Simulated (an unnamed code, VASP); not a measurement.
# Cross-check of HfO2 between VASP and the unnamed code

Wanted: the spread between two codes on one cell, functional and k mesh. The cell is taken from a series of runs on this material, whose earlier steps may have relaxed, scaled, displaced or heated it; both programs get it as it stands.

Calculated with the unnamed code; plane waves, with VASP 6.6.1 beside it; PBEsol.

## Step 1: Set-up

The structure is tetragonal, space group I4/mmm (No. 139). The conventional cell has a = 3.674 Å, b = 3.674 Å, c = 4.993 Å, α = 90.00°, β = 90.00°, γ = 90.00°. O has 4 Hf at 2.22 Å nearest. Nearest to Hf lie 8 O at 2.22 Å. Farther neighbours and most contacts between anions are not listed.

Structure file:

```cif
data_structure
_symmetry_space_group_name_H-M 'I4/mmm'
_symmetry_Int_Tables_number 139
_cell_length_a 3.6740
_cell_length_b 3.6740
_cell_length_c 4.9933
_cell_angle_alpha 90.000
_cell_angle_beta 90.000
_cell_angle_gamma 90.000
_cell_volume 67.40
loop_
_atom_site_label
_atom_site_type_symbol
_atom_site_symmetry_multiplicity
_atom_site_Wyckoff_symbol
_atom_site_fract_x
_atom_site_fract_y
_atom_site_fract_z
_atom_site_occupancy
O1 O 4 d 0.00000 0.50000 0.25000 1
Hf1 Hf 2 a 0.00000 0.00000 0.00000 1
```

## Step 2: VASP: zone-centre phonons, PBEsol

Second derivatives magnify differences that forces hide, and they need a tight electronic threshold.

Lines of VASP's logs that name or quote its potential files are left out.

The input, INCAR:

```
SYSTEM = HfO2
PREC = Accurate
ENCUT = 600
EDIFF = 1E-08
NELM = 120
ISMEAR = 0
SIGMA = 0.01
LREAL = .FALSE.
ALGO = Normal
GGA = PS
NBANDS = 17
LASPH = .TRUE.
LORBIT = 11
LWAVE = .FALSE.
LCHARG = .FALSE.
ISIF = 2
IBRION = 8
LEPSILON = .TRUE.
GGA_COMPAT = .FALSE.
EFERMI = MIDGAP
KPAR = 2
```

The input, POSCAR:

```
HfO2
1.0
    0.0000000000      2.5979220867      2.4966299038
    2.5979220867      0.0000000000      2.4966299038
    2.5979220867      2.5979220867      0.0000000000
O Hf
2 1
Direct
    0.2500000000      0.2500000000      0.2500000000
    0.7500000000      0.7500000000      0.7500000000
    0.0000000000      0.0000000000      0.0000000000
```

The input, KPOINTS:

```
Automatic mesh
0
Gamma
8 8 8
0 0 0
```

PAW data sets: O and Hf_pv (PBE family, release 64).

On the command line:

```bash
> mpirun -np 2 vasp_std
```

Numbers of over 12 decimals in the logs are rounded to 6 here.

What it wrote:

```text
[banner, memory and clock lines left out]
running    2 mpi-ranks, on    1 nodes
 distrk:  each k-point on    1 cores,    2 groups
 distr:  one band on    1 cores,    1 groups

 POSCAR found type information on POSCAR O Hf
 POSCAR found :  2 types and       3 ions
|                                                                             |
|               ----> ADVICE to this user running VASP <----                  |
|                                                                             |
|     You enforced a specific xc type in the INCAR file but a different       |
|     [... a line on the potential file left out ...]
|     I HOPE YOU KNOW WHAT YOU ARE DOING!                                     |
|                                                                             |

 LDA part: xc-table for (Slater+PW92), standard interpolation
 POSCAR, INCAR and KPOINTS ok, starting setup
 FFT: planning ... GRIDC
 FFT: planning ... GRID_SOFT
 FFT: planning ... GRID
 WAVECAR not read
 entering main loop
       N       E                     dE             d eps       ncg     rms          rms(c)
DAV:   1     0.999981286977E+02    0.99998E+02   -0.13753E+04  2006   0.142E+03
DAV:   2    -0.326517972507E+02   -0.13265E+03   -0.12789E+03  2684   0.310E+02
DAV:   3    -0.368037012249E+02   -0.41519E+01   -0.41421E+01  2315   0.499E+01
DAV:   4    -0.368276548764E+02   -0.23954E-01   -0.23949E-01  2650   0.421E+00
DAV:   5    -0.368278164275E+02   -0.16155E-03   -0.16155E-03  2420   0.315E-01    0.456E+01
DAV:   6    -0.316991674081E+02    0.51286E+01   -0.21464E+01  2090   0.320E+01    0.402E+01
DAV:   7    -0.315522858380E+02    0.14688E+00   -0.74951E-01  2202   0.727E+00    0.280E+01
DAV:   8    -0.315144854218E+02    0.37800E-01   -0.32363E-01  2043   0.526E+00    0.817E+00
DAV:   9    -0.314922399849E+02    0.22245E-01   -0.62419E-02  2053   0.221E+00    0.248E+00
DAV:  10    -0.314922357774E+02    0.42075E-05   -0.32612E-03  2435   0.439E-01    0.166E-01
DAV:  11    -0.314922170729E+02    0.18705E-04   -0.16977E-04  2272   0.105E-01    0.172E-01
DAV:  12    -0.314922228433E+02   -0.57704E-05   -0.29959E-05  2241   0.393E-02    0.365E-02
DAV:  13    -0.314922233040E+02   -0.46069E-06   -0.84288E-07  2513   0.773E-03    0.961E-03
DAV:  14    -0.314922234060E+02   -0.10208E-06   -0.81778E-08  2252   0.224E-03    0.269E-03
DAV:  15    -0.314922233875E+02    0.18521E-07   -0.55887E-09  1575   0.532E-04    0.532E-04
DAV:  16    -0.314922233843E+02    0.32258E-08   -0.64999E-10  1073   0.196E-04
   1 F= -.31492223E+02 E0= -.31492223E+02  d E =0.000000E+00
 Linear response reoptimize wavefunctions to high precision
DAV:   1    -0.314922233852E+02   -0.93928E-09   -0.81545E-11  1171   0.787E-05
DAV:   2    -0.314922233852E+02    0.37517E-10   -0.71898E-12  1052   0.237E-05
 Linear response G [H, r] |phi>, progress :
  Direction:   1
       N       E                     dE             d eps       ncg     rms
RMM:   1    -0.896472234575E+02   -0.89647E+02    0.70264E+02  2930   0.189E+02
RMM:   2    -0.898780074326E+02   -0.23078E+00   -0.19961E+01  3201   0.296E+01
RMM:   3    -0.899158130361E+02   -0.37806E-01   -0.10107E+00  3978   0.413E+00
RMM:   4    -0.899214524426E+02   -0.56394E-02   -0.59039E-02  4074   0.900E-01
RMM:   5    -0.899223036947E+02   -0.85125E-03   -0.55198E-03  4170   0.213E-01
RMM:   6    -0.899223477225E+02   -0.44028E-04   -0.45316E-04  4110   0.514E-02
RMM:   7    -0.899223499782E+02   -0.22557E-05    0.14008E-05  4129   0.125E-02
RMM:   8    -0.899223500472E+02   -0.69029E-07    0.67070E-04  3771   0.358E-03
RMM:   9    -0.899223499822E+02    0.64998E-07    0.31126E-04  3501   0.129E-03
RMM:  10    -0.899223500032E+02   -0.20978E-07    0.16873E-04  3287   0.589E-04
RMM:  11    -0.899223499164E+02    0.86816E-07    0.73908E-05  2873   0.393E-04
RMM:  12    -0.899223499081E+02    0.82962E-08    0.50208E-05  2497   0.331E-04
RMM:  13    -0.899223500102E+02   -0.10208E-06   -0.75859E-06  2316   0.312E-04
RMM:  14    -0.899223499842E+02    0.25973E-07   -0.10861E-05  2203   0.306E-04
RMM:  15    -0.899223499605E+02    0.23724E-07   -0.18531E-05  2133   0.301E-04
RMM:  16    -0.899223500115E+02   -0.50974E-07   -0.63378E-06  2044   0.298E-04
 Linear response G [H, r] |phi>, progress :
  Direction:   2
       N       E                     dE             d eps       ncg     rms
RMM:   1    -0.867287624706E+02   -0.86729E+02    0.68266E+02  2961   0.186E+02
RMM:   2    -0.883851974603E+02   -0.16564E+01   -0.17421E+01  3233   0.280E+01
RMM:   3    -0.884190142772E+02   -0.33817E-01   -0.82946E-01  3956   0.391E+00
RMM:   4    -0.884226701503E+02   -0.36559E-02   -0.55271E-02  4072   0.874E-01
RMM:   5    -0.884231795128E+02   -0.50936E-03   -0.48315E-03  4161   0.210E-01
RMM:   6    -0.884232171744E+02   -0.37662E-04   -0.39040E-04  4096   0.480E-02
[...]
RMM:  10    -0.442627865603E+00   -0.72942E-06   -0.35538E-08  5503   0.234E-04    0.121E-04
RMM:  11    -0.442628654310E+00   -0.78871E-06   -0.12726E-07  4438   0.915E-05    0.270E-05
RMM:  12    -0.442628733389E+00   -0.79079E-07   -0.13967E-08  2606   0.401E-05    0.131E-05
RMM:  13    -0.442628675145E+00    0.58244E-07    0.40480E-09  1865   0.395E-05    0.145E-06
 change of polarisation eV/A/(eV/A) component  1 :     0.833     0.006    -0.001
[...]
change of polarisation eV/A/(eV/A) component  3 :     0.003     0.006     0.782
 dielectric tensor                  component  3 :     0.015     0.031     5.201
 Linear response DOF=           4
 Linear response progress:
  Degree of freedom:   1/  4
       N       E                     dE             d eps       ncg     rms          rms(c)
RMM:   1    -0.373557540252E+00   -0.37356E+00    0.23736E-01 11051   0.374E+00
RMM:   2    -0.362643878378E+00    0.10914E-01   -0.10668E-02  7890   0.667E-01    0.625E-01
RMM:   3    -0.363924956421E+00   -0.12811E-02   -0.82273E-04  7552   0.176E-01    0.384E-01
RMM:   4    -0.365989533458E+00   -0.20646E-02   -0.66825E-04  7578   0.170E-01    0.420E-02
RMM:   5    -0.365737667798E+00    0.25187E-03   -0.32585E-05  8562   0.336E-02    0.275E-02
RMM:   6    -0.365708423184E+00    0.29245E-04   -0.16228E-06  9214   0.609E-03    0.254E-02
RMM:   7    -0.365705297961E+00    0.31252E-05   -0.10372E-07  9130   0.153E-03    0.157E-02
RMM:   8    -0.365700955951E+00    0.43420E-05   -0.11714E-07  8715   0.305E-03    0.959E-03
RMM:   9    -0.365703985638E+00   -0.30297E-05   -0.48162E-09  9068   0.442E-04    0.397E-03
RMM:  10    -0.365704446438E+00   -0.46080E-06   -0.49452E-11  9747   0.124E-04    0.268E-04
RMM:  11    -0.365704252774E+00    0.19366E-06    0.18707E-08  9310   0.626E-05    0.944E-04
RMM:  12    -0.365704242980E+00    0.97933E-08    0.15124E-08 10076   0.249E-05    0.178E-04
 first order change of Fermi-energy  -0.10557E-03
 force on displaced ion       1 direction 1 :  -8.303   0.000  -0.000
 Born effective charge ion    1 direction 1 :  -2.804   0.000   0.000
 Linear response progress:
  Degree of freedom:   2/  4
       N       E                     dE             d eps       ncg     rms          rms(c)
RMM:   1    -0.374405286082E+00   -0.37441E+00    0.22411E-01  6880   0.371E+00
RMM:   2    -0.362941290124E+00    0.11464E-01   -0.11087E-02  4958   0.665E-01    0.587E-01
RMM:   3    -0.364278538461E+00   -0.13372E-02   -0.78001E-04  4770   0.168E-01    0.365E-01
RMM:   4    -0.366350329998E+00   -0.20718E-02   -0.59720E-04  4776   0.161E-01    0.374E-02
RMM:   5    -0.366096853328E+00    0.25348E-03   -0.30583E-05  5229   0.323E-02    0.261E-02
RMM:   6    -0.366077241635E+00    0.19612E-04   -0.14238E-06  5744   0.598E-03    0.242E-02
RMM:   7    -0.366074742708E+00    0.24989E-05   -0.67468E-08  5738   0.128E-03    0.192E-02
RMM:   8    -0.366071785858E+00    0.29569E-05   -0.17621E-07  5395   0.366E-03    0.140E-02
RMM:   9    -0.366075796374E+00   -0.40105E-05   -0.55452E-09  5450   0.577E-04    0.580E-03
RMM:  10    -0.366076680095E+00   -0.88372E-06   -0.63453E-10  5853   0.152E-04    0.105E-03
RMM:  11    -0.366076680386E+00   -0.29090E-09    0.25137E-08  5357   0.106E-04    0.138E-03
 first order change of Fermi-energy   0.18942E-03
 force on displaced ion       1 direction 3 :   0.000   0.000 -10.726
 Born effective charge ion    1 direction 3 :   0.000   0.000  -2.667
 Linear response progress:
  Degree of freedom:   3/  4
       N       E                     dE             d eps       ncg     rms          rms(c)
RMM:   1    -0.233997769023E+00   -0.23400E+00    0.21488E+00  3944   0.969E+00
RMM:   2    -0.227864931645E+00    0.61328E-02   -0.28793E-02  4866   0.116E+00    0.733E-01
RMM:   3    -0.226958135982E+00    0.90680E-03   -0.10120E-03  5900   0.160E-01    0.387E-01
RMM:   4    -0.226252619516E+00    0.70552E-03   -0.13103E-04  6374   0.691E-02    0.181E-01
RMM:   5    -0.225843259808E+00    0.40936E-03   -0.23788E-05  6338   0.349E-02    0.184E-02
RMM:   6    -0.225854081663E+00   -0.10822E-04   -0.31309E-06  6631   0.100E-02    0.154E-02
RMM:   7    -0.225858784854E+00   -0.47032E-05   -0.70057E-07  7254   0.264E-03    0.118E-02
RMM:   8    -0.225854593383E+00    0.41915E-05   -0.65052E-06  6178   0.127E-03    0.176E-03
RMM:   9    -0.225853994899E+00    0.59848E-06   -0.58585E-06  7421   0.425E-04    0.720E-04
RMM:  10    -0.225854487960E+00   -0.49306E-06   -0.33747E-06  6731   0.171E-04    0.124E-04
RMM:  11    -0.225854531726E+00   -0.43766E-07   -0.17112E-06  7092   0.725E-05    0.167E-04
RMM:  12    -0.225854529121E+00    0.26054E-08   -0.90748E-07  7415   0.362E-05    0.703E-05
RMM:  13    -0.225854543258E+00   -0.14137E-07   -0.50927E-07  6713   0.209E-05    0.315E-06
RMM:  14    -0.225854548366E+00   -0.51085E-08   -0.25722E-07  5750   0.136E-05    0.393E-06
RMM:  15    -0.225854552465E+00   -0.40991E-08   -0.12917E-07  4923   0.104E-05    0.652E-06
RMM:  16    -0.225854553515E+00   -0.10496E-08   -0.65454E-08  4460   0.871E-06    0.327E-06
 first order change of Fermi-energy   0.19005E-03
 force on displaced ion       3 direction 1 :  -2.771   0.000   0.000
 Born effective charge ion    3 direction 1 :   5.607   0.000   0.000
 Linear response progress:
  Degree of freedom:   4/  4
       N       E                     dE             d eps       ncg     rms          rms(c)
RMM:   1    -0.233920136864E+00   -0.23392E+00    0.21096E+00  2500   0.953E+00
RMM:   2    -0.228388396966E+00    0.55317E-02   -0.28801E-02  3028   0.114E+00    0.672E-01
RMM:   3    -0.227519164307E+00    0.86923E-03   -0.95053E-04  3578   0.155E-01    0.349E-01
RMM:   4    -0.226843763271E+00    0.67540E-03   -0.11513E-04  3889   0.653E-02    0.169E-01
RMM:   5    -0.226421925513E+00    0.42184E-03   -0.23685E-05  3843   0.356E-02    0.159E-02
RMM:   6    -0.226431084763E+00   -0.91592E-05   -0.29211E-06  4060   0.970E-03    0.138E-02
RMM:   7    -0.226435880834E+00   -0.47961E-05   -0.72700E-07  4361   0.255E-03    0.975E-03
RMM:   8    -0.226432029766E+00    0.38511E-05   -0.29071E-06  3784   0.127E-03    0.124E-03
RMM:   9    -0.226431551428E+00    0.47834E-06   -0.33493E-06  4473   0.407E-04    0.329E-04
RMM:  10    -0.226432017715E+00   -0.46629E-06   -0.24108E-06  4075   0.160E-04    0.136E-04
RMM:  11    -0.226432100662E+00   -0.82947E-07   -0.11699E-06  4319   0.695E-05    0.159E-04
RMM:  12    -0.226432109705E+00   -0.90430E-08   -0.64511E-07  4448   0.361E-05    0.615E-05
RMM:  13    -0.226432130694E+00   -0.20989E-07   -0.35179E-07  4055   0.215E-05    0.145E-05
RMM:  14    -0.226432135976E+00   -0.52826E-08   -0.18380E-07  3389   0.143E-05    0.938E-06
RMM:  15    -0.226432139376E+00   -0.33998E-08   -0.92207E-08  2863   0.110E-05    0.346E-06
 first order change of Fermi-energy  -0.25866E-03
 force on displaced ion       3 direction 3 :   0.000   0.000  -3.371
 Born effective charge ion    3 direction 3 :   0.000   0.000   5.334
 Born effective charges drift removed
 Linear response finished
```

(Part 1 of 2 ends here.)

[Lines on the potential files, build, host, timing and source positions are cut from VASP's logs without a mark.]

[Logs are printed without paths, hosts, clocks, repeated set-up lines and the standing remarks that a program may print on its own settings, such as how far it seeks lower states.]

[Hosts, paths, dates, database ids (printed as entryN), source tags and the programs' standing remarks are cut or masked in the printed files.]

[VASP runs that did not converge can be left out without a line of their own.]
